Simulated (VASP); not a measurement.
**BAsO4: equation of state with PBE**

BAsO4:

```
As O B
1.0
    -2.22900    2.22900    3.39800
     2.22900   -2.22900    3.39800
     2.22900    2.22900   -3.39800
As O B
1 4 1
Direct
  0.00000 0.00000 0.00000
  0.02000 0.60000 0.90000
  0.88000 0.98000 0.58000
  0.70000 0.12000 0.10000
  0.40000 0.30000 0.42000
  0.75000 0.25000 0.50000
```

| Property | Result |
| --- | --- |
| Program | VASP 6.6.1 |
| Task | equation of state |
| Functional | PBE |
| Potentials or basis | VASP PAW PBE potentials, release 64 (As, O, B) |
| Cutoff | 520 eV |
| k mesh | 8 × 8 × 8 |
| Occupations | fermi-dirac, width 0.05 eV |
| Spin | no spin polarisation |
| Further INCAR settings | ALGO = Normal; EDIFF = 1e-07; NBANDS = 25 |

* Equilibrium volume: 12.03 Å³/atom (rough: see the caveat)
* Bulk modulus at fixed shape and positions: 167 GPa (rough)

Energy against volume, from the lowest point:
| volume (Å³/atom) | energy (meV/atom) |
| --- | --- |
| 10.580 | 113.83 |
| 10.805 | 78.03 |
| 11.030 | 49.87 |
| 11.255 | 28.65 |
| 11.480 | 13.65 |
| 11.705 | 4.29 |
| 11.930 | 0.00 |

All runs of the series together: 33 min on 1 thread of AMD EPYC 7R43 64-Core Processor (Zen 3), on a shared host.

Caveat: the minimum lies near or beyond the end of the volumes run; the cell was scaled at fixed shape and fractional positions, which overstates the stiffness of a crystal with free parameters, most of all of layers and chains.
